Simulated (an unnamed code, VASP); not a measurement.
# Cross-check of Zn3P2S8 (P-4n2) between VASP and the unnamed code, part 2 of 3

Aim: how closely do two programs agree when they are given the same cell, functional and k mesh? Of the first pair: The structure shown is the start of the unnamed-code relaxation below; VASP solves that cell, so the two are compared at the walk's first step.

VASP 6.6.1 and the unnamed code.

So far: Starting point; the unnamed code: relaxation, r2SCAN.

**3. VASP: single point, r2SCAN, start cell, pair 1**

Level of this step: r2SCAN; plane waves and PAW (Zn, P, S) (VASP).

The same cell, functional, mesh and smearing now go to VASP, with its own data sets.

Lines of VASP's logs that name or quote its potential files are left out.

Input file INCAR:

```
SYSTEM = Zn3P2S8
PREC = Accurate
ENCUT = 440
EDIFF = 1E-06
NELM = 120
ISMEAR = -1
SIGMA = 0.01
LREAL = .FALSE.
ALGO = Normal
METAGGA = R2SCAN
LASPH = .TRUE.
NBANDS = 112
LORBIT = 11
LWAVE = .FALSE.
LCHARG = .FALSE.
ISIF = 2
GGA_COMPAT = .FALSE.
EFERMI = MIDGAP
LMIXTAU = .TRUE.
KPAR = 4
```

Input file POSCAR:

```
Zn3P2S8
1.0
    7.9056160000      0.0000000000      0.0000000000
    0.0000000000      7.9056160000      0.0000000000
    0.0000000000      0.0000000000      9.2019050000
Zn P S
6 4 16
Direct
    0.5000000000      0.0000000000      0.4818760083
    0.0000000000      0.5000000000      0.5181239917
    0.5000000000      0.0000000000      0.0181239917
    0.0000000000      0.5000000000      0.9818760083
    0.5000000000      0.5000000000      0.0000000000
    0.0000000000      0.0000000000      0.5000000000
    0.7434320109      0.2434320109      0.2500000000
    0.2434320109      0.2565679891      0.7500000000
    0.7565679891      0.7434320109      0.7500000000
    0.2565679891      0.7565679891      0.2500000000
    0.2477540017      0.5231169842      0.1383820252
    0.5231169842      0.7522459983      0.8616179748
    0.9768830158      0.2522459983      0.3616179748
    0.0231169842      0.7477540017      0.3616179748
    0.7477540017      0.9768830158      0.6383820252
    0.2522459983      0.0231169842      0.6383820252
    0.7643050206      0.0334679802      0.1254190029
    0.0334679802      0.2356949794      0.8745809971
    0.9665320198      0.7643050206      0.8745809971
    0.2356949794      0.9665320198      0.1254190029
    0.5334679802      0.2643050206      0.3745809971
    0.4665320198      0.7356949794      0.3745809971
    0.7356949794      0.5334679802      0.6254190029
    0.2643050206      0.4665320198      0.6254190029
    0.7522459983      0.4768830158      0.1383820252
    0.4768830158      0.2477540017      0.8616179748
```

Input file KPOINTS:

```
Automatic mesh
0
Gamma
4 4 3
0 0 0
```

PAW data sets: Zn, P and S (PBE family, release 64).

Started as:

```console
mpirun -np 4 vasp_std
```

Numbers of over 12 decimals in the logs are rounded to 6 here.

Log:

```text
[banner, memory and clock lines left out]
running    4 mpi-ranks, on    1 nodes
 distrk:  each k-point on    1 cores,    4 groups
 distr:  one band on    1 cores,    1 groups

 POSCAR found type information on POSCAR ZnP S
 POSCAR found :  3 types and      26 ions
|                                                                             |
|               ----> ADVICE to this user running VASP <----                  |
|                                                                             |
|     You have a (more or less) 'large supercell' and for larger cells it     |
|     might be more efficient to use real-space projection operators.         |
|     Therefore, try LREAL= Auto in the INCAR file.                           |
|     Mind: For very accurate calculation, you might also keep the            |
|     reciprocal projection scheme (i.e. LREAL=.FALSE.).                      |
|                                                                             |

|                                                                             |
|               ----> ADVICE to this user running VASP <----                  |
|                                                                             |
|     You enforced a specific xc type in the INCAR file but a different       |
|     [... a line on the potential file left out ...]
|     I HOPE YOU KNOW WHAT YOU ARE DOING!                                     |
|                                                                             |

 LDA part: xc-table for (None), standard interpolation
 POSCAR, INCAR and KPOINTS ok, starting setup
 FFT: planning ... GRIDC
 FFT: planning ... GRID_SOFT
 FFT: planning ... GRID
 WAVECAR not read
 entering main loop
       N       E                     dE             d eps       ncg     rms          rms(c)
DAV:   1     0.140355613329E+04    0.14036E+04   -0.74260E+04  2688   0.152E+03
DAV:   2    -0.155529508985E+02   -0.14191E+04   -0.13640E+04  2880   0.374E+02
DAV:   3    -0.256117172954E+03   -0.24056E+03   -0.23518E+03  3008   0.158E+02
DAV:   4    -0.269714992806E+03   -0.13598E+02   -0.13446E+02  3128   0.395E+01
DAV:   5    -0.270160008052E+03   -0.44502E+00   -0.44321E+00  3368   0.678E+00    0.366E+01
DAV:   6    -0.251498667309E+03    0.18661E+02   -0.14798E+01  3600   0.512E+01    0.286E+01
DAV:   7    -0.220899761088E+03    0.30599E+02   -0.10790E+01  3088   0.146E+01    0.325E+00
DAV:   8    -0.233610691682E+03   -0.12711E+02   -0.85173E+00  2928   0.108E+01    0.534E+00
DAV:   9    -0.231815334057E+03    0.17954E+01   -0.56645E-01  3152   0.355E+00    0.476E+00
DAV:  10    -0.232069379524E+03   -0.25405E+00   -0.43311E-02  3712   0.141E+00    0.378E+00
DAV:  11    -0.232501698496E+03   -0.43232E+00   -0.10981E+00  2928   0.548E+00    0.105E+00
DAV:  12    -0.232594348668E+03   -0.92650E-01   -0.16010E-01  3056   0.229E+00    0.969E-01
DAV:  13    -0.232660256651E+03   -0.65908E-01   -0.30736E-02  2904   0.794E-01    0.721E-01
DAV:  14    -0.232663705482E+03   -0.34488E-02   -0.49051E-03  3104   0.288E-01    0.355E-01
DAV:  15    -0.232656219628E+03    0.74859E-02   -0.67755E-03  3392   0.790E-01    0.218E-01
DAV:  16    -0.232664646244E+03   -0.84266E-02   -0.46433E-03  2880   0.318E-01    0.175E-01
DAV:  17    -0.232666277836E+03   -0.16316E-02   -0.31368E-04  3384   0.104E-01    0.824E-02
DAV:  18    -0.232667170240E+03   -0.89240E-03   -0.23821E-04  2976   0.749E-02    0.328E-02
DAV:  19    -0.232667387222E+03   -0.21698E-03   -0.14230E-04  2888   0.494E-02    0.252E-02
DAV:  20    -0.232667414764E+03   -0.27542E-04   -0.24079E-05  2912   0.210E-02    0.159E-02
DAV:  21    -0.232667414750E+03    0.14094E-07   -0.14702E-05  2896   0.220E-02    0.767E-03
DAV:  22    -0.232667418216E+03   -0.34660E-05   -0.13096E-06  2096   0.591E-03    0.412E-03
DAV:  23    -0.232667421565E+03   -0.33491E-05   -0.62233E-07  1680   0.557E-03    0.352E-03
DAV:  24    -0.232667421873E+03   -0.30810E-06   -0.74347E-07  1616   0.425E-03
   1 F= -.23266742E+03 E0= -.23266742E+03  d E =0.000000E+00
```

Hardware: 4 MPI ranks of Intel Xeon Platinum 8259CL at 2.50GHz (Skylake/Cascade Lake), shared host.

OUTCAR, selected parts (step 3):

```text
ion  position               nearest neighbor table
   1  0.500  0.000  0.482-  21 2.33  22 2.33  15 2.44  16 2.44
   2  0.000  0.500  0.518-  23 2.33  24 2.33  13 2.44  14 2.44
   3  0.500  0.000  0.018-  17 2.33  20 2.33  12 2.44  26 2.44
   4  0.000  0.500  0.982-  18 2.33  19 2.33  11 2.44  25 2.44
   5  0.500  0.500  0.000-  11 2.37  12 2.37  25 2.37  26 2.37
   6  0.000  0.000  0.500-  13 2.37  14 2.37  15 2.37  16 2.37
   7  0.743  0.243  0.250-  17 2.02  21 2.02  13 2.11  25 2.11
   8  0.243  0.257  0.750-  18 2.02  24 2.02  16 2.11  26 2.11
   9  0.757  0.743  0.750-  19 2.02  23 2.02  12 2.11  15 2.11
  10  0.257  0.757  0.250-  20 2.02  22 2.02  11 2.11  14 2.11
  11  0.248  0.523  0.138-  10 2.11   5 2.37   4 2.44
  12  0.523  0.752  0.862-   9 2.11   5 2.37   3 2.44
  13  0.977  0.252  0.362-   7 2.11   6 2.37   2 2.44
  14  0.023  0.748  0.362-  10 2.11   6 2.37   2 2.44
  15  0.748  0.977  0.638-   9 2.11   6 2.37   1 2.44
  16  0.252  0.023  0.638-   8 2.11   6 2.37   1 2.44
  17  0.764  0.033  0.125-   7 2.02   3 2.33
  18  0.033  0.236  0.875-   8 2.02   4 2.33
  19  0.967  0.764  0.875-   9 2.02   4 2.33
  20  0.236  0.967  0.125-  10 2.02   3 2.33
  21  0.533  0.264  0.375-   7 2.02   1 2.33
  22  0.467  0.736  0.375-  10 2.02   1 2.33
  23  0.736  0.533  0.625-   9 2.02   2 2.33
  24  0.264  0.467  0.625-   8 2.02   2 2.33
  25  0.752  0.477  0.138-   7 2.11   5 2.37   4 2.44
  26  0.477  0.248  0.862-   8 2.11   5 2.37   3 2.44

  LATTYP: Found a simple tetragonal cell.
 ALAT       =     7.9056160000
 C/A-ratio  =     1.1639706507

 Subroutine GETGRP returns: Found  8 space group operations
 (whereof  4 operations were pure point group operations)

The static configuration has the point symmetry S_4 .
 The point group associated with its full space group is D_2d.

 Found     12 irreducible k-points:

   k-points           NKPTS =     12   k-points in BZ     NKDIM =     12   number of bands    NBANDS=    112

   dimension x,y,z NGX =    54 NGY =   54 NGZ =   64
   dimension x,y,z NGXF=   108 NGYF=  108 NGZF=  128

   ENCUT  =  440.0 eV  32.34 Ry    5.69 a.u.  13.52 13.52 15.74*2*pi/ulx,y,z

   NELECT =     188.0000    total number of electrons

 k-points in reciprocal lattice and weights: Automatic mesh
   0.00000000  0.00000000  0.00000000       0.021
   0.25000000  0.00000000  0.00000000       0.083
   0.50000000  0.00000000  0.00000000       0.042
   0.25000000  0.25000000  0.00000000       0.083
   0.50000000  0.25000000  0.00000000       0.083
   0.50000000  0.50000000  0.00000000       0.021
   0.00000000  0.00000000  0.33333333       0.042
   0.25000000  0.00000000  0.33333333       0.167
   0.50000000  0.00000000  0.33333333       0.083
   0.25000000  0.25000000  0.33333333       0.167
   0.50000000  0.25000000  0.33333333       0.167
   0.50000000  0.50000000  0.33333333       0.042

 average (electrostatic) potential at core
       1 -41.8064       2 -41.8064       3 -41.8064       4 -41.8064       5 -42.0040
       6 -42.0040       7 -90.9619       8 -90.9619       9 -90.9619      10 -90.9619
      11 -91.9242      12 -91.9242      13 -91.9242      14 -91.9242      15 -91.9242
      16 -91.9242      17 -91.4362      18 -91.4362      19 -91.4362      20 -91.4362
      21 -91.4362      22 -91.4362      23 -91.4362      24 -91.4362      25 -91.9242
      26 -91.9242

 E-fermi :   3.4057

 k-point     1 :       0.0000    0.0000    0.0000
  band No.  band energies     occupation
    ...
     90       1.4579      2.00000
     91       1.6670      2.00000
     92       1.6670      2.00000
     93       1.9442      2.00000
     94       2.0320      2.00000
     95       4.7794      0.00000
     96       5.0064      0.00000
     97       5.1223      0.00000
     98       5.1513      0.00000
     99       5.1513      0.00000
    ...

 k-point     2 :       0.2500    0.0000    0.0000
  band No.  band energies     occupation
    ...
     90       1.3151      2.00000
     91       1.5486      2.00000
     92       1.6778      2.00000
     93       1.7648      2.00000
     94       1.9377      2.00000
     95       4.8579      0.00000
     96       5.1267      0.00000
     97       5.2646      0.00000
     98       5.3516      0.00000
     99       5.4347      0.00000
    ...

 k-point     3 :       0.5000    0.0000    0.0000
  band No.  band energies     occupation
    ...
     90       1.3432      2.00000
     91       1.4052      2.00000
     92       1.4052      2.00000
     93       1.7682      2.00000
     94       1.7682      2.00000
     95       5.0737      0.00000
     96       5.0737      0.00000
     97       5.3854      0.00000
     98       5.3854      0.00000
     99       5.7769      0.00000
    ...

  Total       -8.1554511     -8.1554511     -7.2765063      0.0000000      0.0000000      0.0000000
  in kB      -22.7200559    -22.7200559    -20.2714266      0.0000000      0.0000000      0.0000000
  external PRESSURE =     -21.9038462 kB  Pullay stress =       0.0000000 kB

  energy-cutoff  :      440.00
  volume of cell :      575.11
      direct lattice vectors                 reciprocal lattice vectors
     7.905616000  0.000000000  0.000000000     0.126492357  0.000000000  0.000000000
     0.000000000  7.905616000  0.000000000     0.000000000  0.126492357  0.000000000
     0.000000000  0.000000000  9.201905000     0.000000000  0.000000000  0.108673150

 POSITION                                       TOTAL-FORCE (eV/Angst)
 -----------------------------------------------------------------------------------
      3.95281      0.00000      4.43418         0.000000     -0.000000      0.019747
      0.00000      3.95281      4.76773         0.000000     -0.000000     -0.019747
      3.95281      0.00000      0.16678         0.000000     -0.000000     -0.019747
      0.00000      3.95281      9.03513         0.000000     -0.000000      0.019747
      3.95281      3.95281      0.00000         0.000000     -0.000000      0.000000
      0.00000      0.00000      4.60095         0.000000     -0.000000      0.000000
      5.87729      1.92448      2.30048        -0.000220     -0.000220      0.000000
      1.92448      2.02833      6.90143        -0.000220      0.000220     -0.000000
      5.98114      5.87729      6.90143         0.000220     -0.000220      0.000000
      2.02833      5.98114      2.30048         0.000220      0.000220      0.000000
      1.95865      4.13556      1.27338         0.040698      0.198152     -0.055341
      4.13556      5.94697      7.92853         0.198152     -0.040698      0.055341
      7.72286      1.99416      3.32757        -0.198152     -0.040698      0.055341
      0.18275      5.91146      3.32757         0.198152      0.040698      0.055341
      5.91146      7.72286      5.87433         0.040698     -0.198152     -0.055341
      1.99416      0.18275      5.87433        -0.040698      0.198152     -0.055341
      6.04230      0.26458      1.15409        -0.189175      0.214762      0.096753
      0.26458      1.86331      8.04781         0.214762      0.189175     -0.096753
      7.64103      6.04230      8.04781        -0.214762     -0.189175     -0.096753
      1.86331      7.64103      1.15409         0.189175     -0.214762      0.096753
      4.21739      2.08949      3.44686         0.214762     -0.189175     -0.096753
      3.68822      5.81612      3.44686        -0.214762      0.189175     -0.096753
      5.81612      4.21739      5.75505         0.189175      0.214762      0.096753
      2.08949      3.68822      5.75505        -0.189175     -0.214762      0.096753
      5.94697      3.77005      1.27338        -0.040698     -0.198152     -0.055341
      3.77005      1.95865      7.92853        -0.198152      0.040698      0.055341
 -----------------------------------------------------------------------------------
    total drift:                                0.000000     -0.000000      0.000000

  FREE ENERGIE OF THE ION-ELECTRON SYSTEM (eV)
  ---------------------------------------------------
  free  energy   TOTEN  =      -232.6674218732 eV

  energy  without entropy=     -232.6674218732  energy(sigma->0) =     -232.66742187

 total charge
# of ion       s       p       d       tot
------------------------------------------
    1        0.494   0.429   9.808  10.731
    2        0.494   0.429   9.808  10.731
    3        0.494   0.429   9.808  10.731
    4        0.494   0.429   9.808  10.731
    5        0.489   0.437   9.809  10.734
    6        0.489   0.437   9.809  10.734
    7        0.965   1.370   0.000   2.335
    8        0.965   1.370   0.000   2.335
    9        0.965   1.370   0.000   2.335
   10        0.965   1.370   0.000   2.335
   11        1.332   2.400   0.000   3.732
   12        1.332   2.400   0.000   3.732
   13        1.332   2.400   0.000   3.732
   14        1.332   2.400   0.000   3.732
   15        1.332   2.400   0.000   3.732
   16        1.332   2.400   0.000   3.732
   17        1.345   2.392   0.000   3.737
   18        1.345   2.392   0.000   3.737
   19        1.345   2.392   0.000   3.737
   20        1.345   2.392   0.000   3.737
   21        1.345   2.392   0.000   3.737
   22        1.345   2.392   0.000   3.737
   23        1.345   2.392   0.000   3.737
   24        1.345   2.392   0.000   3.737
   25        1.332   2.400   0.000   3.732
   26        1.332   2.400   0.000   3.732
--------------------------------------------------
tot         28.232  46.405  58.849 133.486

[... 3 further parts left out ...]
```

The run ends at a pressure of -2.19 GPa, with forces up to 0.30 eV/Å.

**4. Side by side**

Known differences besides the potentials themselves: VASP keeps PBE cores, the unnamed code makes them for the functional; the cutoff is 500 eV in the unnamed code and 440 eV in VASP. Total energies have different zeros and are not compared.

Forces on 7 of the 26 atoms, those with the largest forces and the largest differences (eV/Å; atoms numbered as in POSCAR):

```tsv
atom	unnamed code x, y, z	VASP x, y, z
S18	0.125, 0.178, -0.037	0.215, 0.189, -0.097
S19	-0.125, -0.178, -0.037	-0.215, -0.189, -0.097
S20	0.178, -0.125, 0.037	0.189, -0.215, 0.097
S21	0.125, -0.178, -0.037	0.215, -0.189, -0.097
S22	-0.125, 0.178, -0.037	-0.215, 0.189, -0.097
S23	0.178, 0.125, 0.037	0.189, 0.215, 0.097
S24	-0.178, -0.125, 0.037	-0.189, -0.215, 0.097
```

The forces differ by 43 meV/Å r.m.s., which is 36.8 % of the r.m.s. force of 0.118 eV/Å (both taken over all components).

**5. The unnamed code: relaxation, r2SCAN**

This run makes the geometry at which the two programs are then compared. The cell compared in this pair holds 558.42 Å³, against 575.11 Å³ for the pair before.

The structure compared here is the end of the unnamed-code relaxation.

This is the run of step 2 again, met here at its other cell.

[end of part 2 of 3]

[Lines on the potential files, build, host, timing and source positions are cut from VASP's logs without a mark.]

[Logs are printed without paths, hosts, clocks, repeated set-up lines and the standing remarks that a program may print on its own settings, such as how far it seeks lower states.]

[Hosts, paths, dates, database ids (printed as entryN), source tags and the programs' standing remarks are cut or masked in the printed files.]

[VASP runs that did not converge can be left out without a line of their own.]
